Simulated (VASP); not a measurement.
# MoPt3 (Pm-3m) in VASP: single point with PBEsol

Aim: the single point of MoPt3 with PBEsol.

Program: VASP 6.6.1. These are calculated values, not measurements. Logs are shortened: lines on timing, memory, paths and dates and some standing lists are left out, and cuts for length are marked.

### 1 The cell of the first run

The structure is cubic, space group Pm-3m (No. 221). The conventional cell has a = 3.980 Å, b = 3.980 Å, c = 3.980 Å, α = 90.00°, β = 90.00°, γ = 90.00°. Within 3.7 Å of Mo (site symmetry m-3m) lie 12 Pt at 2.81 Å. Pt (site symmetry 4/mmm) has 8 Pt at 2.81 Å and 4 Mo at 2.81 Å within 3.7 Å.

### 2 Single point, PBEsol, collinear spin

INCAR reads:

```
SYSTEM = MoPt3
ALGO     = Normal         ! electronic algorithm
EDIFF    = 1E-7           ! SCF threshold, eV
ENCUT    = 520            ! plane-wave cutoff, eV
GGA      = PS             ! functional
ISIF     = 2              ! what is computed and relaxed
ISMEAR   = 0              ! smearing method
ISPIN    = 2              ! spin polarisation
LASPH    = .True.         ! aspherical terms in the spheres
LCHARG   = .True.         ! write CHGCAR
LELF     = .True.         ! ELF
LMAXMIX  = 4              ! l up to which the mixer works
LORBIT   = 11             ! projections on sites
LREAL    = .False.        ! projectors in reciprocal space
LVHAR    = .True.       
LWAVE    = .False.        ! write WAVECAR
MAGMOM   = 1 -1 0 0 0 0 0 0 ! initial moments
NBANDS   = 58             ! bands
NELM     = 150            ! most SCF steps
PREC     = Accurate       ! precision mode
SIGMA    = 0.1            ! smearing width, eV
```

KPOINTS reads:

```
k-points
0
Gamma
  10 10 5
  0 0 0
```

POSCAR reads:

```
MoPt3
1.0
    3.9795210000      0.0000000000      3.9795210000
    0.0000000000      3.9795210000      3.9795210000
    0.0000000000      0.0000000000      7.9590420000
Mo Pt
2 6
Direct
    0.0000000000      0.0000000000      0.0000000000
    0.0000000000      0.0000000000      0.5000000000
    0.5000000000      0.5000000000      0.5000000000
    0.5000000000      0.0000000000      0.0000000000
    0.0000000000      0.5000000000      0.0000000000
    0.5000000000      0.5000000000      0.0000000000
    0.5000000000      0.0000000000      0.5000000000
    0.0000000000      0.5000000000      0.5000000000
```

Potentials or basis: VASP PAW PBE potentials, release 64 (Mo_sv, Pt).

Launch:

```console
$ cat potpaw_PBE.64/Mo_sv/POTCAR potpaw_PBE.64/Pt/POTCAR > POTCAR
$ mpirun -np 1 vasp_std > vasp.out
```

OUTCAR:

```text
SYSTEM = MoPt3
   EDIFF = 1E-7
   ENCUT = 520
   GGA = PS
   ISIF = 2
   ISMEAR = 0
   ISPIN = 2
   LASPH = .True.
   LORBIT = 11
   LREAL = .False.
   NELM = 150
   PREC = Accurate

 ion  position               nearest neighbor table
   1  0.000  0.000  0.000-   4 2.81   5 2.81   3 2.81   7 2.81   8 2.81   5 2.81   6 2.81   8 2.81
                             4 2.81   6 2.81   7 2.81   3 2.81
   2  0.000  0.000  0.500-   7 2.81   8 2.81   4 2.81   5 2.81   6 2.81   3 2.81   5 2.81   8 2.81
                             3 2.81   4 2.81   7 2.81   6 2.81
   3  0.500  0.500  0.500-   7 2.81   8 2.81   1 2.81   4 2.81   5 2.81   2 2.81   4 2.81   7 2.81
                             2 2.81   5 2.81   8 2.81   1 2.81
   4  0.500  0.000  0.000-   1 2.81   6 2.81   2 2.81   3 2.81   8 2.81   3 2.81   5 2.81   6 2.81
                             1 2.81   2 2.81   5 2.81   8 2.81
   5  0.000  0.500  0.000-   1 2.81   6 2.81   2 2.81   3 2.81   7 2.81   1 2.81   2 2.81   4 2.81
                             3 2.81   4 2.81   6 2.81   7 2.81
   6  0.500  0.500  0.000-   4 2.81   5 2.81   2 2.81   7 2.81   8 2.81   1 2.81   4 2.81   7 2.81
                             1 2.81   5 2.81   8 2.81   2 2.81
   7  0.500  0.000  0.500-   2 2.81   3 2.81   1 2.81   5 2.81   6 2.81   3 2.81   6 2.81   8 2.81
                             1 2.81   2 2.81   8 2.81   5 2.81
   8  0.000  0.500  0.500-   2 2.81   3 2.81   1 2.81   4 2.81   6 2.81   1 2.81   2 2.81   7 2.81
                             3 2.81   6 2.81   7 2.81   4 2.81

  LATTYP: Found a face centered cubic cell.
 ALAT       =     7.9590420000

  Lattice vectors:

 A1 = (   3.9795210000,  -3.9795210000,   0.0000000000)
 A2 = (   3.9795210000,   0.0000000000,   3.9795210000)
 A3 = (   0.0000000000,  -3.9795210000,   3.9795210000)

Analysis of symmetry for initial positions (statically):
=====================================================================
 Subroutine PRICEL returns following result:

  LATTYP: Found a simple cubic cell.
 ALAT       =     3.9795210000
[... 12 lines left out ...]
 Subroutine GETGRP returns: Found 48 space group operations
 (whereof 48 operations were pure point group operations)
 out of a pool of 48 trial point group operations.

The static configuration has the point symmetry O_h .

Analysis of symmetry for dynamics (positions and initial velocities):
=====================================================================
 Subroutine PRICEL returns following result:

  LATTYP: Found a simple cubic cell.
 ALAT       =     3.9795210000
[... 12 lines left out ...]
 Subroutine GETGRP returns: Found 48 space group operations
 (whereof 48 operations were pure point group operations)
 out of a pool of 48 trial point group operations.

The dynamic configuration has the point symmetry O_h .

Analysis of structural, dynamic, and magnetic symmetry:
=====================================================================
[... 178 lines left out ...]
 cond. band min:      11.3336788809   @ k =   0.3000   0.2000   0.0000
 fundamental gap:      0.0096351323
 Fermi energy:        11.3244317957

 spin component 1

 k-point     1 :       0.0000    0.0000    0.0000
  band No.  band energies     occupation
      1     -50.6038      1.00000
      2     -49.8740      1.00000
      3     -24.7223      1.00000
      4     -24.7223      1.00000
      5     -24.7223      1.00000
      6     -23.9264      1.00000
[... 1405 lines left out ...]
     55      16.0238      0.00000
     56      17.0110      0.00000

 [... further k-points ...]

 spin component 2

 k-point     1 :       0.0000    0.0000    0.0000
  band No.  band energies     occupation
      1     -50.6038      1.00000
      2     -49.8740      1.00000
      3     -24.7223      1.00000
      4     -24.7223      1.00000
      5     -24.7223      1.00000
      6     -23.9264      1.00000
[... 1405 lines left out ...]
     55      16.0238      0.00000
     56      17.0110      0.00000

 [... further k-points ...]

 [bands above 56 left out]

------------------------ aborting loop because EDIFF is reached ----------------------------------------

  FORCE on cell =-STRESS in cart. coord.  units (eV):
  Direction    XX          YY          ZZ          XY          YZ          ZX
  --------------------------------------------------------------------------------------
  -------------------------------------------------------------------------------------
  Total       -9.1578310     -9.1578310     -9.1578310      0.0000000      0.0000000     -0.0000000
  in kB     -116.4074588   -116.4074588   -116.4074588      0.0000000      0.0000000     -0.0000000
  external PRESSURE =    -116.4074588 kB  Pullay stress =       0.0000000 kB

 VOLUME and BASIS-vectors are now :
 -----------------------------------------------------------------------------
  energy-cutoff  :      520.00
  volume of cell :      126.04
      direct lattice vectors                 reciprocal lattice vectors
     3.979521000  0.000000000  3.979521000     0.251286524  0.000000000  0.000000000
     0.000000000  3.979521000  3.979521000     0.000000000  0.251286524  0.000000000
     0.000000000  0.000000000  7.959042000    -0.125643262 -0.125643262  0.125643262

 POSITION                                       TOTAL-FORCE (eV/Angst)
 -----------------------------------------------------------------------------------
      0.00000      0.00000      0.00000        -0.000000      0.000000     -0.000000
      0.00000      0.00000      3.97952        -0.000000      0.000000      0.000000
      1.98976      1.98976      7.95904         0.000000      0.000000      0.000000
      1.98976      0.00000      1.98976         0.000000      0.000000     -0.000000
      0.00000      1.98976      1.98976        -0.000000     -0.000000     -0.000000
      1.98976      1.98976      3.97952         0.000000      0.000000      0.000000
      1.98976      0.00000      5.96928         0.000000      0.000000      0.000000
      0.00000      1.98976      5.96928        -0.000000      0.000000     -0.000000
 -----------------------------------------------------------------------------------
    total drift:                                0.000000      0.000000     -0.000000

  FREE ENERGIE OF THE ION-ELECTRON SYSTEM (eV)
  ---------------------------------------------------
  free  energy   TOTEN  =       -66.1978572264 eV

  energy  without entropy=      -66.1439814032  energy(sigma->0) =      -66.17091931

 total charge

# of ion       s       p       d       tot
------------------------------------------
    1        2.301   6.148   3.733  12.182
    2        2.301   6.148   3.733  12.182
    3        0.661   0.629   8.011   9.300
    4        0.661   0.629   8.011   9.300
    5        0.661   0.629   8.011   9.300
    6        0.661   0.629   8.011   9.300
    7        0.661   0.629   8.011   9.300
    8        0.661   0.629   8.011   9.300
--------------------------------------------------
tot          8.565  16.068  55.531  80.164

 magnetization (x)

# of ion       s       p       d       tot
------------------------------------------
    1        0.013   0.016   1.087   1.115
    2       -0.013  -0.016  -1.087  -1.115
    3        0.000   0.000   0.000   0.000
    4        0.000   0.000   0.000   0.000
    5        0.000   0.000   0.000   0.000
    6        0.000   0.000   0.000   0.000
    7        0.000   0.000   0.000   0.000
    8        0.000   0.000   0.000   0.000
--------------------------------------------------
tot          0.000   0.000  -0.000  -0.000
```

It took 8.1 min on 1 thread of Intel Xeon 6975P-C (Granite Rapids), shared host; peak memory 0.56 GiB.

Results:

| Property | Result |
| --- | --- |
| Free energy | -66.1979 eV |
| Pressure | -11.6 GPa |
| Band gap on the k mesh | zero (filled and empty bands overlap) |
| Net moment | 0.00 μB per cell |
| Site moments | Mo +1.11, -1.11; Pt +0.00 μB |
| Valence electrons inside the program's atomic spheres | Mo 12.18; Pt 9.30 |

Caveat: the cell stands under tension; the PAW data sets were made with another functional, which shifts forces and pressure a little; spin-orbit coupling is left out, which moves the levels of the heavy elements.
